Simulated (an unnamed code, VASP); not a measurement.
## Cross-check of V between VASP and the unnamed code

Aim: how closely do two programs agree when they are given the same cell, functional and k mesh? The cell is taken from a series of VASP runs on this material, whose earlier steps may have relaxed, scaled or displaced it; both programs get it as it stands.

Method: plane waves, with VASP 6.6.1 beside it; band structure at r2SCAN and single point at r2SCAN, in the unnamed code.

**1. Set-up**

It takes space group Im-3m (No. 229, cubic). Conventional cell: a = 2.980 Å, b = 2.980 Å, c = 2.980 Å, α = 90.00°, β = 90.00°, γ = 90.00°. V has 8 V at 2.58 Å nearest.

Coordinates:

```xyz
1
Lattice="-1.4902 1.4902 1.4902 1.4902 -1.4902 1.4902 1.4902 1.4902 -1.4902" Properties=species:S:1:pos:R:3 pbc="T T T"
V     0.0000    0.0000    0.0000
```

**2. VASP: band structure, r2SCAN**

A single point gives forces, pressure and levels at one fixed geometry, so differences don't come from the geometry; what else differs is listed under the comparison.

Lines of VASP's logs that name or quote its potential files are left out.

Input file INCAR:

```
SYSTEM = V
PREC = Accurate
ENCUT = 400
EDIFF = 1E-06
NELM = 100
ISMEAR = 1
SIGMA = 0.2
LREAL = .FALSE.
ALGO = Normal
METAGGA = R2SCAN
LASPH = .TRUE.
NBANDS = 18
ISPIN = 2
MAGMOM = -0
LMAXMIX = 4
LORBIT = 11
LWAVE = .FALSE.
LCHARG = .FALSE.
KPAR = 4
```

Input file POSCAR:

```
V
1.0
   -1.4901859777      1.4901859777      1.4901859777
    1.4901859777     -1.4901859777      1.4901859777
    1.4901859777      1.4901859777     -1.4901859777
V
1
Direct
    0.0000000000      0.0000000000      0.0000000000
```

Input file KPOINTS:

```
Automatic mesh
0
Gamma
12 12 12
0 0 0
```

Input file KPOINTS_OPT:

```
Line mode
16
Line-mode
Reciprocal
  0.00000000   0.00000000   0.00000000 GAMMA
  0.50000000  -0.50000000   0.50000000 H

  0.50000000  -0.50000000   0.50000000 H
  0.00000000   0.00000000   0.50000000 N

  0.00000000   0.00000000   0.50000000 N
  0.00000000   0.00000000   0.00000000 GAMMA

  0.00000000   0.00000000   0.00000000 GAMMA
  0.25000000   0.25000000   0.25000000 P

  0.25000000   0.25000000   0.25000000 P
  0.50000000  -0.50000000   0.50000000 H

  0.25000000   0.25000000   0.25000000 P
  0.00000000   0.00000000   0.50000000 N
```

The projector-augmented-wave data sets are V_sv (PBE family, release 64).

The run is started by

```sh
$ mpirun -np 4 vasp_std
```

Numbers of over 12 decimals in the logs are rounded to 6 here.

What it wrote:

```text
[banner, memory and clock lines left out]
running    4 mpi-ranks, on    1 nodes
 distrk:  each k-point on    1 cores,    4 groups
 distr:  one band on    1 cores,    1 groups

 POSCAR found type information on POSCAR V
 POSCAR found :  1 types and       1 ions
|                                                                             |
|               ----> ADVICE to this user running VASP <----                  |
|                                                                             |
|     You enforced a specific xc type in the INCAR file but a different       |
|     [... a line on the potential file left out ...]
|     I HOPE YOU KNOW WHAT YOU ARE DOING!                                     |
|                                                                             |

 LDA part: xc-table for (None), standard interpolation
 POSCAR, INCAR and KPOINTS ok, starting setup
 FFT: planning ... GRIDC
 FFT: planning ... GRID_SOFT
 FFT: planning ... GRID
 WAVECAR not read
 entering main loop
       N       E                     dE             d eps       ncg     rms          rms(c)
DAV:   1     0.811102625196E+02    0.81110E+02   -0.53671E+03  5290   0.670E+02
DAV:   2    -0.170095777760E+02   -0.98120E+02   -0.93756E+02  5428   0.233E+02
DAV:   3    -0.188590715115E+02   -0.18495E+01   -0.18407E+01  5752   0.350E+01
DAV:   4    -0.188649040366E+02   -0.58325E-02   -0.58323E-02  5674   0.206E+00
DAV:   5    -0.188649325426E+02   -0.28506E-04   -0.28506E-04  5600   0.137E-01    0.231E+01
DAV:   6    -0.141053165646E+02    0.47596E+01   -0.30831E+00  5282   0.295E+01    0.185E+00
DAV:   7    -0.141249792622E+02   -0.19663E-01   -0.34867E-02  5364   0.230E+00    0.987E-01
DAV:   8    -0.141281971396E+02   -0.32179E-02   -0.13771E-02  5516   0.999E-01    0.302E-01
DAV:   9    -0.141279882857E+02    0.20885E-03   -0.41764E-04  5368   0.275E-01    0.799E-02
DAV:  10    -0.141280930774E+02   -0.10479E-03   -0.20293E-04  5586   0.108E-01    0.397E-02
DAV:  11    -0.141280940357E+02   -0.95823E-06   -0.65209E-06  5612   0.336E-02
   1 F= -.14128094E+02 E0= -.14127438E+02  d E =-.196822E-02  mag=     0.0000
 Start KPOINTS_OPT (optional k-point list driver)
k-point batch [1-72\96]
       N       E                     dE             ncg
DAV:   1    -0.110792165546E+05   -0.41166E+05     5324
DAV:   2    -0.179017097712E+05   -0.68225E+04     5492
DAV:   3    -0.180321842963E+05   -0.13047E+03     5952
DAV:   4    -0.180326614084E+05   -0.47711E+00     5742
DAV:   5    -0.180326641717E+05   -0.27633E-02     5640
DAV:   6    -0.180326641986E+05   -0.26885E-04     5746
DAV:   7    -0.180326641989E+05   -0.30248E-06     4328
k-point batch [73-96\96]
       N       E                     dE             ncg
DAV:   1     0.148945031573E+05   -0.18319E+05     1816
DAV:   2     0.126690083666E+05   -0.22255E+04     1842
DAV:   3     0.126240651504E+05   -0.44943E+02     1908
DAV:   4     0.126239152634E+05   -0.14989E+00     1948
DAV:   5     0.126239144639E+05   -0.79955E-03     1850
DAV:   6     0.126239144569E+05   -0.69713E-05     1896
DAV:   7     0.126239144569E+05   -0.69560E-07     1520
```

Hardware: 4 MPI ranks of Intel Xeon Platinum 8375C at 2.90GHz (Ice Lake), shared host.

Parts of OUTCAR (step 2):

```text
ion  position               nearest neighbor table
   1  0.000  0.000  0.000-

  LATTYP: Found a body centered cubic cell.
 ALAT       =     2.9803719554

 Subroutine GETGRP returns: Found 48 space group operations
 (whereof 48 operations were pure point group operations)

The static configuration has the point symmetry O_h .

 Found     72 irreducible k-points:

   k-points           NKPTS =     72   k-points in BZ     NKDIM =     72   number of bands    NBANDS=     18

   dimension x,y,z NGX =    18 NGY =   18 NGZ =   18
   dimension x,y,z NGXF=    36 NGYF=   36 NGZF=   36

   ENCUT  =  400.0 eV  29.40 Ry    5.42 a.u.   4.21  4.21  4.21*2*pi/ulx,y,z

   NELECT =      13.0000    total number of electrons

 k-points in reciprocal lattice and weights: Automatic mesh
   0.00000000  0.00000000  0.00000000       0.001
   0.08333333  0.00000000  0.00000000       0.007
   0.16666667  0.00000000  0.00000000       0.007
   0.25000000  0.00000000  0.00000000       0.007
   0.33333333  0.00000000  0.00000000       0.007
   0.41666667  0.00000000  0.00000000       0.007
   0.50000000  0.00000000  0.00000000       0.003
   0.08333333  0.08333333  0.00000000       0.014
   0.16666667  0.08333333 -0.00000000       0.028
[...]
0.50000000  0.50000000  0.41666667       0.007
   0.50000000  0.50000000  0.50000000       0.001

 average (electrostatic) potential at core
       1 -74.7783

 E-fermi :   9.8793

 spin component 1
 k-point     1 :       0.0000    0.0000    0.0000
  band No.  band energies     occupation
      1     -56.3982      1.00000
      2     -28.5257      1.00000
      3     -28.5256      1.00000
      4     -28.5256      1.00000
      5       2.7842      1.00000
      6      10.3789     -0.00117
      7      10.3790     -0.00116
      8      10.3790     -0.00116
      9      12.6054     -0.00000
     10      12.6054     -0.00000
    ...

 k-point     2 :       0.0833    0.0000    0.0000
  band No.  band energies     occupation
      1     -56.3838      1.00000
      2     -28.5956      1.00000
      3     -28.5467      1.00000
      4     -28.5262      1.00000
      5       3.0813      1.00000
      6      10.2505     -0.01236
      7      10.3443     -0.00244
      8      10.5883     -0.00000
      9      12.4622     -0.00000
     10      12.6132     -0.00000
    ...

 k-point     3 :       0.1667    0.0000    0.0000
  band No.  band energies     occupation
      1     -56.3436      1.00000
      2     -28.7825      1.00000
      3     -28.6032      1.00000
      4     -28.5280      1.00000
      5       3.9144      1.00000
      6       9.9137      0.35660
      7      10.1682     -0.03002
      8      11.1892     -0.00000
      9      12.2376     -0.00000
     10      12.6469     -0.00000
    ...

 k-point     4 :       0.2500    0.0000    0.0000
  band No.  band energies     occupation
    ...
      3     -28.6799      1.00000
      4     -28.5302      1.00000
      5       5.0737      1.00000
      6       9.4841      1.00864
      7       9.8771      0.50929
      8      12.0837     -0.00000
      9      12.2325     -0.00000
     10      12.7230     -0.00000
     11      26.8192      0.00000
     12      29.3306      0.00000
    ...

 k-point     5 :       0.3333    0.0000    0.0000
  band No.  band energies     occupation
    ...
      2     -29.2785      1.00000
      3     -28.7562      1.00000
      4     -28.5328      1.00000
      5       6.0757      1.00000
      6       9.0836      1.00000
      7       9.9832      0.11920
      8      12.4038     -0.00000
      9      12.8367     -0.00000
     10      13.0938     -0.00000
     11      24.0897      0.00000
    ...

 k-point     6 :       0.4167    0.0000    0.0000
  band No.  band energies     occupation
    ...
      2     -29.4539      1.00000
      3     -28.8111      1.00000
      4     -28.5343      1.00000
      5       6.4492      1.00000
      6       8.8068      1.00000
      7      10.8383     -0.00000
      8      12.5582     -0.00000
      9      12.9483     -0.00000
     10      13.9382      0.00000
     11      21.7340      0.00000
    ...

  Total       -0.0326884     -0.0326884     -0.0326884     -0.0000000      0.0000000     -0.0000000
  in kB       -3.9566014     -3.9566014     -3.9566014     -0.0000000      0.0000000     -0.0000000
  external PRESSURE =      -3.9566014 kB  Pullay stress =       0.0000000 kB

  energy-cutoff  :      400.00
  volume of cell :       13.24
      direct lattice vectors                 reciprocal lattice vectors
    -1.490185978  1.490185978  1.490185978     0.000000000  0.335528590  0.335528590
     1.490185978 -1.490185978  1.490185978     0.335528590  0.000000000  0.335528590
     1.490185978  1.490185978 -1.490185978     0.335528590  0.335528590  0.000000000

 POSITION                                       TOTAL-FORCE (eV/Angst)
 -----------------------------------------------------------------------------------
      0.00000      0.00000      0.00000        -0.000000      0.000000     -0.000000
 -----------------------------------------------------------------------------------
    total drift:                                0.000000      0.000000      0.000000

  FREE ENERGIE OF THE ION-ELECTRON SYSTEM (eV)
  ---------------------------------------------------
  free  energy   TOTEN  =       -14.1280940357 eV

  energy  without entropy=      -14.1261258132  energy(sigma->0) =      -14.12743796

 total charge
# of ion       s       p       d       tot
------------------------------------------
    1        2.344   6.242   3.067  11.652

 magnetization (x)
# of ion       s       p       d       tot
------------------------------------------
    1       -0.000   0.000  -0.000  -0.000

[... 4 further parts left out ...]
```

This run allows spin, but its moments start at zero, where symmetry between the spins tends to hold them, although V can carry a moment. Its electron count is odd, so without a moment it is a metal by construction.

**3. The unnamed code: band structure, r2SCAN**

The unnamed code runs on its default PAW (the set named soft_2) files.

The same cell, functional, mesh and smearing now go to the unnamed code, which takes its cutoff from its data sets.

Input file input.yaml:

```yaml
crystal:
  lattice:
    - [-1.4901859777, 1.4901859777, 1.4901859777]
    - [1.4901859777, -1.4901859777, 1.4901859777]
    - [1.4901859777, 1.4901859777, -1.4901859777]
  atoms:
    - { symbol: V, position: [0.0, 0.0, 0.0] }
hamiltonian:
  xc: r2scan
  pseudopotentials: { kind: paw }
magnetization:
  spin_polarized: true
kpoints:
  mp_grid: { grid: [12, 12, 12] }
  band_path:
    path:
      - [0.0, 0.0, 0.0]
      - [0.1, -0.1, 0.1]
      - [0.2, -0.2, 0.2]
      - [0.3, -0.3, 0.3]
      - [0.43333, -0.43333, 0.43333]
      - [0.5, -0.5, 0.5]
      - [0.4, -0.4, 0.5]
      - [0.3, -0.3, 0.5]
      - [0.16667, -0.16667, 0.5]
      - [0.06667, -0.06667, 0.5]
      - [0.0, 0.0, 0.5]
      - [0.0, 0.0, 0.36667]
      - [0.0, 0.0, 0.26667]
      - [0.0, 0.0, 0.16667]
      - [0.0, 0.0, 0.06667]
      - [0.01667, 0.01667, 0.01667]
      - [0.06667, 0.06667, 0.06667]
      - [0.11667, 0.11667, 0.11667]
      - [0.16667, 0.16667, 0.16667]
      - [0.23333, 0.23333, 0.23333]
      - [0.26667, 0.2, 0.26667]
      - [0.31667, 0.05, 0.31667]
      - [0.38333, -0.15, 0.38333]
      - [0.43333, -0.3, 0.43333]
      - [0.48333, -0.45, 0.48333]
      - [0.23333, 0.23333, 0.26667]
      - [0.16667, 0.16667, 0.33333]
      - [0.11667, 0.11667, 0.38333]
      - [0.06667, 0.06667, 0.43333]
      - [0.0, 0.0, 0.5]
    npoints: 1
scf:
  occupations: { method: methfessel_paxton, width: 0.2 }
  n_extra_bands: 8
output:
  forces: true
  stress: true
  eigenvalues: true
```

The run is started by

```sh
$ dft run input.yaml --threads 2 --pin off --max-ram 4608MiB --backend cpu --events-out ev --progress --plain --runs-dir out
```

What it wrote:

```text
scf.n_extra_bands = 8 over 7 filled bands (N_el = 13.0): the run solves 15 bands
Engine: dft, aarch64-unknown-linux-gnu
Pseudopotentials: kind: paw
Pseudopotential: V, paw, valence charge 13, recommended cutoff 500 eV (meta_gga), V.paw
Functional definition: r2SCAN
  parameter k0 = 0.174
  parameter k1 = 0.065
  parameter a1 = 4.9479
  exchange = r2scan_x(k0 = k0, k1 = k1, a1 = a1)
  correlation = r2scan_c
Crystal: 1 atoms, lattice volume = 13.237 Å³
Basis set: ecut = 500 eV, 321 PW (Γ), exchange–correlation on 80×80×80 points (64 copies of the dense FFT grid, shifted against one another)
Bands: 15, of which v1, the nominal top of the filled ones, is band 7 counted from 1 (6 counted from 0)
Symmetry: 48 space group operations
Space group: Im-3m (ITA 229), of the structure as read, at distance tolerance 2.4e-5 Å
k-points: 72 of 1728
Non-local potential: V, projectors of the file, l = 0: 3, l = 1: 2, l = 2: 3, l = 3: 1
PAW form: soft (Blöchl's): semilocal exchange-correlation on the pseudo side does not see the compensation charge
PAW frozen core: V, regenerated for the run's functional (the file was generated under x = pbe(κ = 0.804, μ = 0.219515), c = pbe(β = 0.066725))
PAW one-centre angular grid: V, 590 points (default); XC on 160 Gauss nodes
Initial density: superposition of atomic densities (chi_scale 0.1, normalization cell)
Initial wavefunctions: pseudopotential atomic-orbital guess
Functional: x = r2scan, c = r2scan; τ floored in thin density (d = 2e-4 eV/Å³)
SCF iter   1: F=—  HF=-2917.342027 eV  |F-HF|=—  |Δ(HF+E_count)|=         —  Δρ=5.10e-2 (↑5.10e-2 ↓5.10e-2)  dr2=1.23e0  dr2_τ=5.47e-3  dr2_m=0.00e0  M=0.000 μB ∫|m|=0.000 μB  β_m=0.30  ethr=3.10e-3  ⟨swp⟩=5.0  Hψ=5080  notcnv=0
preconditioner: auto → none  [metal: Δε(μ)=0.016 eV  Ē_g=15.248 eV  σ=0.200 eV  W_gap=0.07  n_scr=0 (ndim 8)  ℏωp=22.8 eV  f_vac=0.000  D(μ)=1.78/eV (n_scr^D=18)]
SCF iter   2: F=—  HF=-2915.800286 eV  |F-HF|=—  |Δ(HF+E_count)|=    9.70e0  S|Δr|=    1.84e1  Δρ=1.13e-1 (↑1.13e-1 ↓1.06e-1)  dr2=1.31e-2  dr2_τ=6.42e-2  dr2_m=1.45e0  M=1.693 μB ∫|m|=1.693 μB  ethr=3.10e-3  ⟨swp⟩=2.7  Hψ=2363  notcnv=0  defer=147
Mixer restart at iter 2: flushing history
SCF iter   3: F=—  HF=-2916.841332 eV  |F-HF|=—  |Δ(HF+E_count)|=         —  Δρ=4.89e-2 (↑4.89e-2 ↓4.23e-2)  dr2=3.44e-2  dr2_τ=1.22e-2  dr2_m=2.39e-1  M=0.988 μB ∫|m|=0.988 μB  β_m=0.30  ethr=1.01e-4  ⟨swp⟩=3.4  Hψ=6549  notcnv=0  defer=226
SCF iter   4: F=—  HF=-2916.891515 eV  |F-HF|=—  |Δ(HF+E_count)|=   5.02e-2  S|Δr|=    0.00e0  Δρ=3.77e-2 (↑3.77e-2 ↓3.75e-2)  dr2=9.47e-3  dr2_τ=2.30e-3  dr2_m=1.65e-1  M=0.907 μB ∫|m|=0.908 μB  β_m=0.56  ethr=1.01e-4  ⟨swp⟩=2.1  Hψ=3807  notcnv=0  defer=282
SCF iter   5: F=—  HF=-2917.060368 eV  |F-HF|=—  |Δ(HF+E_count)|=   1.69e-1  S|Δr|=    0.00e0  Δρ=1.68e-2 (↑1.68e-2 ↓6.09e-3)  dr2=2.98e-2  dr2_τ=6.93e-4  dr2_m=1.06e-2  M=0.633 μB ∫|m|=0.638 μB  β_m=0.54  ethr=7.28e-5  ⟨swp⟩=2.0  Hψ=3513  notcnv=0  defer=282
SCF iter   6: F=—  HF=-2917.058631 eV  |F-HF|=—  |Δ(HF+E_count)|=   1.74e-3  S|Δr|=    0.00e0  Δρ=4.22e-3 (↑4.22e-3 ↓1.67e-3)  dr2=7.31e-4  dr2_τ=4.44e-5  dr2_m=8.25e-4  M=0.561 μB ∫|m|=0.566 μB  β_m=0.66  ethr=7.28e-5  ⟨swp⟩=2.0  Hψ=3563  notcnv=0  defer=282
SCF iter   7: F=—  HF=-2917.060751 eV  |F-HF|=—  |Δ(HF+E_count)|=   2.12e-3  S|Δr|=    0.00e0  Δρ=1.90e-3 (↑1.90e-3 ↓1.13e-3)  dr2=6.08e-5  dr2_τ=1.00e-5  dr2_m=2.64e-4  M=0.575 μB ∫|m|=0.578 μB  β_m=0.83  ethr=5.62e-6  ⟨swp⟩=2.4  Hψ=3036  notcnv=0  defer=282
SCF iter   8: F=—  HF=-2917.061702 eV  |F-HF|=—  |Δ(HF+E_count)|=   9.51e-4  S|Δr|=    0.00e0  Δρ=1.01e-3 (↑1.01e-3 ↓8.48e-4)  dr2=3.14e-6  dr2_τ=3.20e-6  dr2_m=1.05e-4  M=0.551 μB ∫|m|=0.553 μB  β_m=0.91  ethr=4.68e-7  ⟨swp⟩=2.0  Hψ=2823  notcnv=0  defer=282
SCF iter   9: F=—  HF=-2917.062010 eV  |F-HF|=—  |Δ(HF+E_count)|=   3.07e-4  S|Δr|=    0.00e0  Δρ=4.60e-4 (↑4.60e-4 ↓4.39e-4)  dr2=6.45e-8  dr2_τ=7.45e-7  dr2_m=2.45e-5  M=0.526 μB ∫|m|=0.527 μB  β_m=0.96  ethr=7.69e-10  ⟨swp⟩=6.4  Hψ=12045  notcnv=0
SCF iter  10: F=—  HF=-2917.062063 eV  |F-HF|=—  |Δ(HF+E_count)|=   5.35e-5  S|Δr|=    0.00e0  Δρ=1.59e-4 (↑1.59e-4 ↓8.77e-5)  dr2=6.06e-7  dr2_τ=5.13e-8  dr2_m=1.81e-6  M=0.510 μB ∫|m|=0.511 μB  β_m=0.98  ethr=4.96e-10  ⟨swp⟩=6.9  Hψ=10553  notcnv=0
iter 11 did not close the SCF: its close was put off for a magnetic moment that had not settled (scf_convergence_deferred on its scf_iter line)
SCF iter  11: F=-2917.062066 eV  HF=-2917.062065 eV  |F-HF|=4.55e-8  |Δ(HF+E_count)|=   2.34e-6  S|Δr|=    0.00e0  Δρ=2.61e-5 (↑2.61e-5 ↓2.25e-5)  dr2=6.40e-9  dr2_τ=3.47e-9  dr2_m=7.02e-8  M=0.505 μB ∫|m|=0.507 μB  β_m=0.90  ethr=4.96e-10  ⟨swp⟩=3.1  Hψ=8673  notcnv=0
iter 12 did not close the SCF: its close was put off for a magnetic moment that had not settled (scf_convergence_deferred on its scf_iter line)
SCF iter  12: F=-2917.062066 eV  HF=-2917.062066 eV  |F-HF|=1.87e-8  |Δ(HF+E_count)|=   1.16e-7  S|Δr|=    0.00e0  Δρ=1.75e-5 (↑1.75e-5 ↓1.58e-5)  dr2=8.50e-10  dr2_τ=1.23e-9  dr2_m=3.35e-8  M=0.506 μB ∫|m|=0.507 μB  β_m=0.95  ethr=4.92e-11  ⟨swp⟩=1.0  Hψ=5518  notcnv=0
SCF iter  13: F=-2917.062066 eV  HF=-2917.062066 eV  |F-HF|=1.41e-10  |Δ(HF+E_count)|=   8.33e-8  S|Δr|=    0.00e0  Δρ=9.42e-7 (↑8.99e-7 ↓9.42e-7)  dr2=1.21e-12  dr2_τ=1.65e-12  dr2_m=1.02e-10  M=0.507 μB ∫|m|=0.508 μB  ethr=6.54e-12  ⟨swp⟩=1.5  Hψ=6667  notcnv=0
SCF 1 converged in 13 iterations: F = -2917.062066 eV  dr2 = 1.21e-12
  greatest PAW one-centre occupation: 1.000 electrons in one spin orbital (limit 2), on the V atom at site 0 (counted from 0), in its partial waves of l = 1
this state was not tested for a lower state beside it, because cold or Methfessel-Paxton smearing, or corrected tetrahedra, fill the levels in a way that the test cannot read (fill_not_monotonic; see scf.lower_state_search)
NSCF: frozen V_eff on 30 k-points
SCF converged after 13 iterations
Magnetization: 0.5067 μB (6.7534 up, 6.2466 down)
Absolute magnetization: 0.5072 μB (∫|ρ↑−ρ↓|, with the PAW one-centre terms)
Spin contamination: 0.0036 ħ² per cell (⟨S²⟩ above its minimum at these occupations)
Per-site moments (μB) at R_I (Å): [(0.406174, 1.064695)]
Free energy (F): -2917.062066 eV
Harris-Foulkes:  -2917.062066 eV  (|F-HF|=1.41e-10)
Internal energy: -2917.060577 eV  (E = F + TS)
E sigma→0 (E₀):  -2917.061694 eV
Entropy (-TS):   -0.001489 eV (-1.489 meV/atom)
Fermi energy:    16.851409 eV
--- Per-component energies (eV) ---
  E_band       = -155.251773
  E_kinetic    = 336.908330
  E_local      = -878.738830  (includes V_loc(G=0)·N_el)
  E_nonlocal   = -45.644002
  E_hartree    = 404.650559
  E_xc         = -126.881499
  E_vxc        = -184.728610  (∫ρ·V_xc dr)
  E_paw        = -1121.331933  (= ΣΔE_a)
  E_vpaw       = -204.720248  (= ΣTr[D̂ρ^β])
  E_aug_tail   = 0.000165  (compensation charges beyond the density's cutoff)
  E_vtau       = 12.370284  (kinetic-family band-sum trace: ∫τ·v_τ [+ j·A + Jᵃ·Aᵃ] dr)
  E_ewald      = -1485.757586
  E_core_change = -0.265781  (= ΣΔE_core)
  E_smearing   = -0.001489  (= −TS)
  E_closure    = 0.000000  (closes the sum)
  Σ components = -2917.062066   (vs F -2917.062066, Δ=0.00e0)
--- Forces (eV/Å), atoms counted from 1 ---
  atom   1  V     -0.00000000     0.00000000     0.00000000
  max |Σ_I F_I| component: 1.09e-31 eV/Å
--- Stress (GPa, compression-positive) ---
        1.702244      -0.000000      -0.000000
        0.000000       1.702244       0.000000
        0.000000      -0.000000       1.702244
  P = ⅓ Tr σ = 1.7022 GPa (17.022 kbar)
--- Band table (eV; the first three rows and the last of 144) ---
  k-point 0 ↑: bands = [... 3 lower, -21.8310, 9.5287, 16.9325, 16.9325, 16.9325, 19.4477, 19.4477, 38.1252, ... 4 higher]
  k-point 1 ↑: bands = [... 3 lower, -21.8315, 9.8255, 16.8062, 16.9025, 17.1437, 19.3029, 19.4547, 37.5762, ... 4 higher]
  k-point 2 ↑: bands = [... 3 lower, -21.8327, 10.6570, 16.4750, 16.7554, 17.7471, 19.0570, 19.4859, 35.9891, ... 4 higher]
  k-point 71 ↓: bands = [... 3 lower, -22.0029, 13.7008, 13.7008, 21.1352, 21.1352, 21.1352, 27.9363, 27.9363, ... 4 higher]
```

Run time: 7.6 s. Hardware: 2 threads of Arm Neoverse N1, shared host; peak memory 0.31 GiB.

The column dr2 measures how far the density is from self-consistency, as an energy; F and HF (Harris–Foulkes) agree once it is small.

[end of part 1 of 2]

[Lines on the potential files, build, host, timing and source positions are cut from VASP's logs without a mark.]

[Logs are printed without paths, hosts, clocks, repeated set-up lines and the standing remarks that a program may print on its own settings, such as how far it seeks lower states.]

[Hosts, paths, dates, database ids (printed as entryN), source tags and the programs' standing remarks are cut or masked in the printed files.]
